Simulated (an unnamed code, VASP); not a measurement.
# ZnAu: VASP beside the unnamed code, part 2 of 2

One calculation is typed for both programs; each brings its own data sets. How far apart do they land? The cell is taken from a series of runs on this material, whose earlier steps may have relaxed, scaled, displaced or heated it; both programs get it as it stands.

VASP 6.6.1 and the unnamed code.

So far: The starting structure; the unnamed code: zone-centre phonons, LDA.

## (3) VASP: zone-centre phonons, LDA

Level of this step: LDA; plane waves and PAW (Zn, Au) (VASP).

The same cell, functional (in two slightly different forms), mesh and smearing now go to VASP, with its own data sets.

Lines of VASP's logs that name or quote its potential files are left out.

File INCAR:

```
SYSTEM = ZnAu
PREC = Accurate
ENCUT = 500
EDIFF = 1E-08
NELM = 120
ISMEAR = 1
SIGMA = 0.2
LREAL = .FALSE.
ALGO = Normal
GGA = PW92
NBANDS = 17
LASPH = .TRUE.
LORBIT = 11
LWAVE = .FALSE.
LCHARG = .FALSE.
ISIF = 2
IBRION = 8
GGA_COMPAT = .FALSE.
KPAR = 2
```

File POSCAR:

```
ZnAu
1.0
    3.0952544171      0.0000000000      0.0000000000
    0.0000000000      3.0952544171      0.0000000000
    0.0000000000      0.0000000000      3.0952544171
Zn Au
1 1
Direct
    0.5000000000      0.5000000000      0.5000000000
    0.0000000000      0.0000000000      0.0000000000
```

File KPOINTS:

```
Automatic mesh
0
Gamma
16 16 16
0 0 0
```

PAW data sets: Zn and Au (LDA family, release 64).

Launch:

```
mpirun -np 2 vasp_std
```

Numbers of over 12 decimals in the logs are rounded to 6 here.

The log of the run:

```text
[banner, memory and clock lines left out]
running    2 mpi-ranks, on    1 nodes
 distrk:  each k-point on    1 cores,    2 groups
 distr:  one band on    1 cores,    1 groups

 POSCAR found type information on POSCAR ZnAu
 POSCAR found :  2 types and       2 ions
|                                                                             |
|               ----> ADVICE to this user running VASP <----                  |
|                                                                             |
|     You enforced a specific xc type in the INCAR file but a different       |
|     [... a line on the potential file left out ...]
|     I HOPE YOU KNOW WHAT YOU ARE DOING!                                     |
|                                                                             |

 LDA part: xc-table for (Slater(with rela. corr.)+PW92), standard interpolation
 POSCAR, INCAR and KPOINTS ok, starting setup
 FFT: planning ... GRIDC
 FFT: planning ... GRID_SOFT
 FFT: planning ... GRID
 WAVECAR not read
 entering main loop
       N       E                     dE             d eps       ncg     rms          rms(c)
DAV:   1     0.122979198002E+03    0.12298E+03   -0.11430E+04  5794   0.173E+03
DAV:   2    -0.277171100480E+01   -0.12575E+03   -0.12063E+03  5706   0.315E+02
DAV:   3    -0.727016440395E+01   -0.44985E+01   -0.44681E+01  6304   0.669E+01
DAV:   4    -0.730451310299E+01   -0.34349E-01   -0.34341E-01  6510   0.508E+00
DAV:   5    -0.730486868167E+01   -0.35558E-03   -0.35557E-03  6273   0.548E-01    0.994E+00
DAV:   6    -0.679659379606E+01    0.50827E+00   -0.14644E+00  5966   0.139E+01    0.605E+00
DAV:   7    -0.676011442938E+01    0.36479E-01   -0.37583E-02  7954   0.400E+00    0.309E+00
DAV:   8    -0.674892837366E+01    0.11186E-01   -0.91527E-03  6051   0.104E+00    0.129E-01
DAV:   9    -0.674892364694E+01    0.47267E-05   -0.34597E-04  6790   0.294E-01    0.626E-02
DAV:  10    -0.674892347821E+01    0.16873E-06   -0.34142E-05  6639   0.637E-02    0.195E-02
DAV:  11    -0.674892279940E+01    0.67882E-06   -0.28574E-06  6510   0.268E-02    0.396E-03
DAV:  12    -0.674892280176E+01   -0.23574E-08   -0.75315E-08  6997   0.101E-02
   1 F= -.67489228E+01 E0= -.67490223E+01  d E =0.298392E-03
 Linear response reoptimize wavefunctions to high precision
DAV:   1    -0.674892280165E+01    0.10641E-09   -0.11388E-08  6407   0.303E-03
DAV:   2    -0.674892280172E+01   -0.65938E-10   -0.74063E-10  3038   0.257E-04
 Linear response DOF=           2
 Linear response progress:
  Degree of freedom:   1/  2
       N       E                     dE             d eps       ncg     rms          rms(c)
RMM:   1    -0.208566097191E+00   -0.20857E+00    0.26764E-02 20669   0.205E+00
RMM:   2    -0.208914549163E+00   -0.34845E-03   -0.58222E-04 20727   0.259E-01    0.458E-02
RMM:   3    -0.208732094054E+00    0.18246E-03   -0.47321E-05 23934   0.485E-02    0.250E-02
RMM:   4    -0.208548955388E+00    0.18314E-03   -0.23197E-05 24508   0.282E-02    0.590E-03
RMM:   5    -0.208494536212E+00    0.54419E-04   -0.14041E-06 24419   0.804E-03    0.932E-04
RMM:   6    -0.208492454078E+00    0.20821E-05   -0.12096E-07 25026   0.181E-03    0.309E-04
RMM:   7    -0.208493178792E+00   -0.72471E-06   -0.21673E-08 24997   0.606E-04    0.615E-05
RMM:   8    -0.208493234720E+00   -0.55928E-07   -0.78355E-09 25421   0.228E-04    0.279E-05
RMM:   9    -0.208493163797E+00    0.70923E-07   -0.43565E-09 25619   0.119E-04    0.579E-06
RMM:  10    -0.208493158379E+00    0.54185E-08    0.62487E-10 25189   0.700E-05    0.296E-06
 first order change of Fermi-energy  -0.10337E-04
 force on displaced ion       1 direction 1 :  -4.035  -0.000  -0.000
 Linear response progress:
  Degree of freedom:   2/  2
       N       E                     dE             d eps       ncg     rms          rms(c)
RMM:   1    -0.286151504577E+00   -0.28615E+00   -0.26452E-01 23833   0.349E+00
RMM:   2    -0.282406332939E+00    0.37452E-02   -0.13859E-02 21987   0.886E-01    0.955E-02
RMM:   3    -0.282231653081E+00    0.17468E-03   -0.46431E-04 23648   0.181E-01    0.547E-02
RMM:   4    -0.282252649009E+00   -0.20996E-04   -0.45829E-04 23611   0.125E-01    0.133E-02
RMM:   5    -0.282254314944E+00   -0.16659E-05   -0.22696E-05 23269   0.326E-02    0.622E-03
RMM:   6    -0.282249282738E+00    0.50322E-05   -0.11496E-06 24002   0.763E-03    0.209E-03
RMM:   7    -0.282231272290E+00    0.18010E-04   -0.48247E-07 23519   0.407E-03    0.379E-04
RMM:   8    -0.282227932674E+00    0.33396E-05   -0.50615E-08 24204   0.121E-03    0.662E-05
RMM:   9    -0.282227868989E+00    0.63685E-07   -0.20834E-08 24945   0.423E-04    0.370E-05
RMM:  10    -0.282227638710E+00    0.23028E-06   -0.15175E-08 25078   0.188E-04    0.145E-05
RMM:  11    -0.282227489619E+00    0.14909E-06   -0.14443E-08 25173   0.130E-04    0.248E-06
RMM:  12    -0.282227473354E+00    0.16265E-07   -0.15061E-08 25670   0.106E-04    0.556E-07
RMM:  13    -0.282227468955E+00    0.43992E-08   -0.91872E-09 24609   0.991E-05    0.809E-07
 first order change of Fermi-energy   0.49076E-03
 force on displaced ion       2 direction 1 :  -4.086   0.000   0.000
 Linear response finished
```

Parts of OUTCAR (step 3):

```text
ion  position               nearest neighbor table
   1  0.500  0.500  0.500-   2 2.68   2 2.68   2 2.68   2 2.68   2 2.68   2 2.68   2 2.68   2 2.68

  LATTYP: Found a simple cubic cell.
 ALAT       =     3.0952544171

 Subroutine GETGRP returns: Found 48 space group operations
 (whereof 48 operations were pure point group operations)

The static configuration has the point symmetry O_h .

 Found    165 irreducible k-points:

   k-points           NKPTS =    165   k-points in BZ     NKDIM =    165   number of bands    NBANDS=     17

   dimension x,y,z NGX =    24 NGY =   24 NGZ =   24
   dimension x,y,z NGXF=    48 NGYF=   48 NGZF=   48

   ENCUT  =  500.0 eV  36.75 Ry    6.06 a.u.   5.64  5.64  5.64*2*pi/ulx,y,z

   NELECT =      23.0000    total number of electrons

 k-points in reciprocal lattice and weights: Automatic mesh
   0.00000000  0.00000000  0.00000000       0.000
   0.06250000  0.00000000  0.00000000       0.001
   0.12500000  0.00000000  0.00000000       0.001
   0.18750000  0.00000000  0.00000000       0.001
   0.25000000  0.00000000  0.00000000       0.001
   0.31250000  0.00000000  0.00000000       0.001
   0.37500000  0.00000000  0.00000000       0.001
   0.43750000  0.00000000  0.00000000       0.001
   0.50000000  0.00000000  0.00000000       0.001
[...]
0.50000000  0.50000000  0.43750000       0.001
   0.50000000  0.50000000  0.50000000       0.000

 average (electrostatic) potential at core
       1 -33.4348       2 -66.9322

  Total        0.1210592      0.1210592      0.1210592     -0.0000000      0.0000000      0.0000000
  in kB        6.5406282      6.5406282      6.5406282     -0.0000000      0.0000000      0.0000000
  external PRESSURE =       6.5406282 kB  Pullay stress =       0.0000000 kB

  energy-cutoff  :      500.00
  volume of cell :       29.65
      direct lattice vectors                 reciprocal lattice vectors
     3.095254417  0.000000000  0.000000000     0.323075219  0.000000000  0.000000000
     0.000000000  3.095254417  0.000000000     0.000000000  0.323075219  0.000000000
     0.000000000  0.000000000  3.095254417     0.000000000  0.000000000  0.323075219

 POSITION                                       TOTAL-FORCE (eV/Angst)
 -----------------------------------------------------------------------------------
      1.54763      1.54763      1.54763         0.000000      0.000000      0.000000
      0.00000      0.00000      0.00000         0.000000      0.000000      0.000000
 -----------------------------------------------------------------------------------
    total drift:                                0.000000      0.000000     -0.000000

 Eigenvectors and eigenvalues of the dynamical matrix
 ----------------------------------------------------

   1 f  =    4.488865 THz    28.204371 2PiTHz  149.732419 cm-1    18.564446 meV
             X         Y         Z           dx          dy          dz
      1.547627  1.547627  1.547627     0.865106   -0.000000    0.000000
      0.000000  0.000000  0.000000    -0.501588    0.000000    0.000000

   2 f  =    4.488865 THz    28.204371 2PiTHz  149.732419 cm-1    18.564446 meV
             X         Y         Z           dx          dy          dz
      1.547627  1.547627  1.547627     0.000000   -0.865106   -0.000000
      0.000000  0.000000  0.000000    -0.000000    0.501588    0.000000

   3 f  =    4.488865 THz    28.204371 2PiTHz  149.732419 cm-1    18.564446 meV
             X         Y         Z           dx          dy          dz
      1.547627  1.547627  1.547627    -0.000000   -0.000000    0.865106
      0.000000  0.000000  0.000000     0.000000    0.000000   -0.501588

   4 f/i=    0.012171 THz     0.076471 2PiTHz    0.405974 cm-1     0.050334 meV
             X         Y         Z           dx          dy          dz
      1.547627  1.547627  1.547627     0.258029   -0.430130   -0.000000
      0.000000  0.000000  0.000000     0.445032   -0.741860    0.000000

   5 f/i=    0.012171 THz     0.076471 2PiTHz    0.405974 cm-1     0.050334 meV
             X         Y         Z           dx          dy          dz
      1.547627  1.547627  1.547627     0.000000    0.000000   -0.501588
      0.000000  0.000000  0.000000    -0.000000    0.000000   -0.865106

   6 f/i=    0.012171 THz     0.076471 2PiTHz    0.405974 cm-1     0.050334 meV
             X         Y         Z           dx          dy          dz
      1.547627  1.547627  1.547627    -0.430130   -0.258029   -0.000000
      0.000000  0.000000  0.000000    -0.741860   -0.445032    0.000000

 ELASTIC MODULI CONTR FROM IONIC RELAXATION (kBar)
 Direction    XX          YY          ZZ          XY          YZ          ZX
 --------------------------------------------------------------------------------
 XX           0.0000      0.0000      0.0000      0.0000      0.0000      0.0000
 YY           0.0000      0.0000      0.0000      0.0000      0.0000      0.0000
 ZZ           0.0000      0.0000      0.0000      0.0000      0.0000      0.0000
 XY           0.0000      0.0000      0.0000      0.0000      0.0000      0.0000
 YZ           0.0000      0.0000      0.0000      0.0000      0.0000      0.0000
 ZX           0.0000      0.0000      0.0000      0.0000      0.0000      0.0000
 --------------------------------------------------------------------------------
```

## (4) Differences

Known differences besides the potentials themselves: VASP's run holds the zone centre alone; the data sets hold 31 valence electrons in the unnamed code (on its default PAW (the set named soft_2) files) and 23 in VASP; the cutoff is 420 eV in the unnamed code and 500 eV in VASP; VASP's log shows a relativistic correction to its local exchange, the unnamed code's none. Total energies have different zeros and are not compared.

Both answers:

```tsv
quantity	unnamed code	VASP	difference
optical mode 1 to 3 (cm⁻¹)	148.4	149.7	-0.88 %
```

Modes are paired by rising frequency, not by their patterns, so a pair may set unlike modes beside each other; they are those without the splitting of longitudinal modes.

## (5) Outcome

| Item | Value |
| --- | --- |
| r.m.s. difference of the optical zone-centre modes, each program's sorted by frequency (zone-centre phonons, LDA) | 1.3 cm⁻¹ |
| difference in optical mode 1 to 3 (zone-centre phonons, LDA) | -0.9 % |

In words: The r.m.s. difference of the optical zone-centre modes, each program's sorted by frequency is 1.3 cm⁻¹ (zone-centre phonons, LDA). The data sets hold unlike numbers of valence electrons (31 in the unnamed code and 23 in VASP), so part of the differences may come from the potentials. Among the rows given in per cent, the largest difference of the zone-centre phonons, LDA pair is in optical mode 1 to 3, -0.9 %. How closely two codes agree says nothing of how well the functional describes the real material.

[Lines on the potential files, build, host, timing and source positions are cut from VASP's logs without a mark.]

[Logs are printed without paths, hosts, clocks, repeated set-up lines and the standing remarks that a program may print on its own settings, such as how far it seeks lower states.]

[Hosts, paths, dates, database ids (printed as entryN), source tags and the programs' standing remarks are cut or masked in the printed files.]

[VASP runs that did not converge can be left out without a line of their own.]
